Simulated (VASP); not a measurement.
# MgC2 (I4/mmm) in VASP: a series of runs, part 2 of 2

VASP 6.6.1.

**3. Relaxation of cell and atoms, PBE**

This run uses another cell than the first one, of 13.88 Å³/atom.

INCAR reads:

```
  PREC = Accurate
  ENCUT = 600
  EDIFF = 1E-7
  ISMEAR = 0
  SIGMA = 0.1
  LREAL = F
  LASPH = T
  NELM = 120
  ALGO = Normal
  ISIF = 3
  LWAVE = F
  LCHARG = F
  GGA = PE
  IBRION = 2
  NSW = 80
  EDIFFG = -0.05
  GGA_COMPAT = F
  NELMIN = 4
```

KPOINTS reads:

```
regular mesh
0
Gamma
  8 8 8
```

POSCAR reads:

```
MgC2
1.0
   -1.8476961254      1.8476961254      3.0498037645
    1.8476961254     -1.8476961254      3.0498037645
    1.8476961254      1.8476961254     -3.0498037645
Mg C
1 2
Direct
    0.0000000000      0.0000000000      0.0000000000
    0.4073486933      0.4073486933      0.0000000000
    0.5926513067      0.5926513067      0.0000000000
```

Potentials or basis: VASP PAW PBE potentials, release 64 (Mg_sv, C).

Run with:

```sh
cat potpaw_PBE.64/Mg_sv/POTCAR potpaw_PBE.64/C/POTCAR > POTCAR
mpirun -np 1 vasp_std > vasp.out
```

OUTCAR:

```text
PREC = Accurate
   ENCUT = 600
   EDIFF = 1E-7
   ISMEAR = 0
   LREAL = F
   LASPH = T
   NELM = 120
   ISIF = 3
   GGA = PE
   IBRION = 2
   NSW = 80
   EDIFFG = -0.05
   NELMIN = 4

 ion  position               nearest neighbor table
   1  0.000  0.000  0.000-
   2  0.407  0.407  0.000-   3 1.13
   3  0.593  0.593  0.000-   2 1.13

  LATTYP: Found a body centered tetragonal cell.
 ALAT       =     3.6953922508
 C/A-ratio  =     1.6505981274

  Lattice vectors:

 A1 = (  -1.8476961254,   1.8476961254,   3.0498037645)
 A2 = (   1.8476961254,  -1.8476961254,   3.0498037645)
 A3 = (   1.8476961254,   1.8476961254,  -3.0498037645)

Analysis of symmetry for initial positions (statically):
=====================================================================
 Subroutine PRICEL returns:
 Original cell was already a primitive cell.

 Routine SETGRP: Setting up the symmetry group for a
 body centered tetragonal supercell.

 Subroutine GETGRP returns: Found 16 space group operations
 (whereof 16 operations were pure point group operations)
 out of a pool of 16 trial point group operations.

The static configuration has the point symmetry D_4h.

Analysis of symmetry for dynamics (positions and initial velocities):
=====================================================================
 Subroutine PRICEL returns:
 Original cell was already a primitive cell.

 Routine SETGRP: Setting up the symmetry group for a
 body centered tetragonal supercell.

 Subroutine GETGRP returns: Found 16 space group operations
 (whereof 16 operations were pure point group operations)
 out of a pool of 16 trial point group operations.

The dynamic configuration has the point symmetry D_4h.

 Subroutine INISYM returns: Found 16 space group operations
 (whereof 16 operations are pure point group operations),
 and found     1 'primitive' translations

----------------------------------------------------------------------------------------

                                     Primitive cell

  volume of cell :      41.6479

  direct lattice vectors                    reciprocal lattice vectors
    -1.847696125  1.847696125  3.049803765     0.000000000  0.270607268  0.163944974
     1.847696125 -1.847696125  3.049803765     0.270607268  0.000000000  0.163944974
     1.847696125  1.847696125 -3.049803765     0.270607268  0.270607268  0.000000000

  length of vectors
     4.016125614  4.016125614  4.016125614     0.316395714  0.316395714  0.382696468

  position of ions in fractional coordinates (direct lattice)
     0.000000000  0.000000000  0.000000000
     0.407348693  0.407348693  0.000000000
     0.592651307  0.592651307  0.000000000

  ion indices of the primitive-cell ions
   primitive index   ion index
                 1           1
                 2           2
                 3           3

----------------------------------------------------------------------------------------

 KPOINTS: regular mesh

Automatic generation of k-mesh.
 Grid dimensions read from file:
 generate k-points for:    8    8    8
[... 67 lines left out ...]
   NSW    =     80    number of steps for IOM
   IBRION =      2    ionic relax: 0-MD 1-quasi-New 2-CG
   NFREE  =      1    steps in history (QN), initial steepest desc. (CG)
   ISIF   =      3    stress and relaxation
   ISYM   =      2    0-nonsym 1-usesym 2-fastsym
   POTIM  = 0.5000    time-step for ionic-motion
   TEBEG  =    0.0;   TEEND  =   0.0 temperature during run
   PSTRESS=    0.0 pullay stress
   NELECT =      18.0000    total number of electrons
   NUPDOWN=      -1.0000    fix difference up-down
   EMIN   =  10.00;   EMAX   =-10.00  energy-range for DOS
   EFERMI =   0.00;   METHOD = LEGACY
   ISMEAR =     0;   SIGMA  =   0.10  broadening in eV -4-tet -1-fermi 0-gaus
   EFERMI_NEDOS =   21; number of points for ismear=-14 and -15
   IALGO  =     38    algorithm
   IMIX   =      4    mixing-type and parameters
     AMIX     =   0.40;   BMIX     =  1.00
     AMIX_MAG =   1.60;   BMIX_MAG =  1.00
  volume/ion in A,a.u.               =      13.88        93.68
  Fermi-wavevector in a.u.,A,eV,Ry     =   1.237755  2.339018 20.844633  1.532037
  Thomas-Fermi vector in A             =   2.372309
   LORBIT       =      0    0 simple, 1 ext, 2 COOP (PROOUT), +10 PAW based schemes
   GGA     = PE    functional components
   LHFCALC =     F    Hartree Fock is set to
   AEXX    =    0.0000 exact exchange contribution
   IVDW    =     0    specifies the selected vdW correction
   LEPSILON=     F    determine dielectric tensor
   LRPA    =     F    only Hartree local field effects (RPA)
 conjugate gradient relaxation of ions
 non-spin polarized calculation
 Gauss-broadening in eV      SIGMA  =   0.10
  energy-cutoff  :      600.00
  volume of cell :       41.65
 maximum number of plane-waves:      1444
   NGX = 15   NGY = 15   NGZ = 15

--------------------------------------- Ionic step        1  -------------------------------------------

 number of electron      17.9999986 magnetization

 Free energy of the ion-electron system (eV)
  ---------------------------------------------------
  ext. energy  EPLUGINS =         0.00000000
  ---------------------------------------------------
  free energy    TOTEN  =       -17.45445339 eV

  energy without entropy =      -17.45445339  energy(sigma->0) =      -17.45445339

------------------------ aborting loop because EDIFF is reached ----------------------------------------

  FORCE on cell =-STRESS in cart. coord.  units (eV):
  Direction    XX          YY          ZZ          XY          YZ          ZX
  --------------------------------------------------------------------------------------
  -------------------------------------------------------------------------------------
  Total       -1.5476528     -1.5476528     12.4032357      0.0000000      0.0000000      0.0000000
  in kB      -59.5375735    -59.5375735    477.1474364      0.0000000      0.0000000      0.0000000
  external PRESSURE =     119.3574298 kB  Pullay stress =       0.0000000 kB
[... 92 lines left out ...]
  FREE ENERGIE OF THE ION-ELECTRON SYSTEM (eV)
  ---------------------------------------------------
  free  energy   TOTEN  =       -11.1580626315 eV

  energy  without entropy=      -11.1455903896  energy(sigma->0) =      -11.15182651

[... ionic steps 4 to 25 ...]

--------------------------------------- Ionic step       26  -------------------------------------------

 number of electron      18.0000011 magnetization

------------------------ aborting loop because EDIFF is reached ----------------------------------------
[... 69 lines left out ...]
--------------------------------------- Ionic step       28  -------------------------------------------

 number of electron      18.0000013 magnetization

 Free energy of the ion-electron system (eV)
  ---------------------------------------------------
  ext. energy  EPLUGINS =         0.00000000
  ---------------------------------------------------
  free energy    TOTEN  =       -18.65083247 eV

  energy without entropy =      -18.65083247  energy(sigma->0) =      -18.65083247

 E-fermi :   2.4789     XC(G=0):  -9.9081

 val. band max:        2.0409771838   @ k =   0.5000   0.5000   0.3750
 cond. band min:       3.7110353559   @ k =   0.5000   0.5000   0.0000
 fundamental gap:      1.6700581722
 Fermi energy:         2.4788560725

 k-point     1 :       0.0000    0.0000    0.0000
  band No.  band energies     occupation
      1     -72.1841      2.00000
      2     -38.9888      2.00000
      3     -38.9888      2.00000
      4     -38.8570      2.00000
      5     -11.7446      2.00000
      6      -1.8194      2.00000
      7      -0.1324      2.00000
      8       1.0856      2.00000
      9       1.0856      2.00000
     10       6.0216      0.00000
     11       6.0216      0.00000
     12       9.2247      0.00000
     13      12.7219      0.00000
[... 354 lines left out ...]
  band No.  band energies     occupation
      1     -72.1838      2.00000
      2     -38.9931      2.00000
      3     -38.9910      2.00000
      4     -38.8596      2.00000
      5     -10.9313      2.00000
      6      -3.2524      2.00000
      7      -0.8107      2.00000
      8      -0.4454      2.00000
      9       0.4993      2.00000
     10       6.7094      0.00000
     11       6.8575      0.00000
     12       9.6908      0.00000
     13      11.2091      0.00000

 [... further k-points ...]

------------------------ aborting loop because EDIFF is reached ----------------------------------------

  FORCE on cell =-STRESS in cart. coord.  units (eV):
  Direction    XX          YY          ZZ          XY          YZ          ZX
  --------------------------------------------------------------------------------------
  -------------------------------------------------------------------------------------
  Total        0.0984607      0.0984607      0.0129187      0.0000000     -0.0000000      0.0000000
  in kB        4.2646519      4.2646519      0.5595519      0.0000000     -0.0000000      0.0000000
  external PRESSURE =       3.0296186 kB  Pullay stress =       0.0000000 kB
[... 18 lines left out ...]
  FREE ENERGIE OF THE ION-ELECTRON SYSTEM (eV)
  ---------------------------------------------------
  free  energy   TOTEN  =       -18.6508324670 eV

  energy  without entropy=      -18.6508324670  energy(sigma->0) =      -18.65083247

 reached required accuracy - stopping structural energy minimisation
```

CONTCAR:

```text
MgC2
   1.00000000000000
    -1.8111715244081481    1.8111715244081481    2.8191027464544325
     1.8111715244081481   -1.8111715244081481    2.8191027464544325
     1.8111715244081481    1.8111715244081481   -2.8191027464544325
  Mg              C
     1     2
Direct
     0.0000000000000000    0.0000000000000000    0.0000000000000000
     0.3883521393486084    0.3883521393486084    0.0000000000000000
     0.6116478606513914    0.6116478606513914    0.0000000000000000

  0.00000000E+00  0.00000000E+00  0.00000000E+00
  0.00000000E+00  0.00000000E+00  0.00000000E+00
  0.00000000E+00  0.00000000E+00  0.00000000E+00
```

It took 4.5 min on 1 thread of Intel Xeon 6975P-C (Granite Rapids), shared host; peak memory 0.19 GiB.

Results:

```
Free energy                           : -18.6508 eV
Relaxed volume                        : 12.33 Å³/atom
Relaxed cell                          : a = 3.809 Å, b = 3.809 Å, c = 3.809 Å, α = 123.22°, β = 123.22°, γ = 84.52°
Space group after relaxing (to 0.1 Å) : I4/mmm (No. 139)
Pressure after relaxing               : 0.3 GPa
Largest force after relaxing          : 0.020 eV/Å
Band gap on the k mesh                : 1.67 eV (least direct gap 3.55 eV)
```

Forces on the atoms (eV/Å):
```
Mg   0.000  0.000  0.000
C    0.000  0.000 -0.020
C    0.000  0.000  0.020
```

Final structure:
```
Mg C
1.0
    -1.81117    1.81117    2.81910
     1.81117   -1.81117    2.81910
     1.81117    1.81117   -2.81910
Mg C
1 2
Cartesian
  0.0000 0.0000 0.0000
  0.0000 0.0000 2.1896
  0.0000 0.0000 3.4486
```

Levels at points of the mesh, in eV from the valence-band top:
```csv
k point,band 7,band 8,band 9,band 10,band 11,band 12
"(0.00, 0.00, 0.00)",-2.17,-0.96,-0.96,3.98,3.98,7.18
"(0.50, 0.00, 0.00)",-2.13,-1.99,-1.57,4.78,5.38,7.71
"(0.50, 0.50, 0.00)",-3.95,-2.04,-2.04,1.67,7.27,7.72
"(0.50, 0.50, 0.50)",-2.46,-2.46,-0.17,4.03,6.25,7.76
```

Caveat: the cutoff is under 1.25 times the usual one of these potentials, so pressure, stress and relaxed cells hold a basis-set (Pulay) error; the relaxation stopped at a loose force limit of 0.05 eV/Å, so its end isn't a converged minimum. A k mesh can miss the band edges.
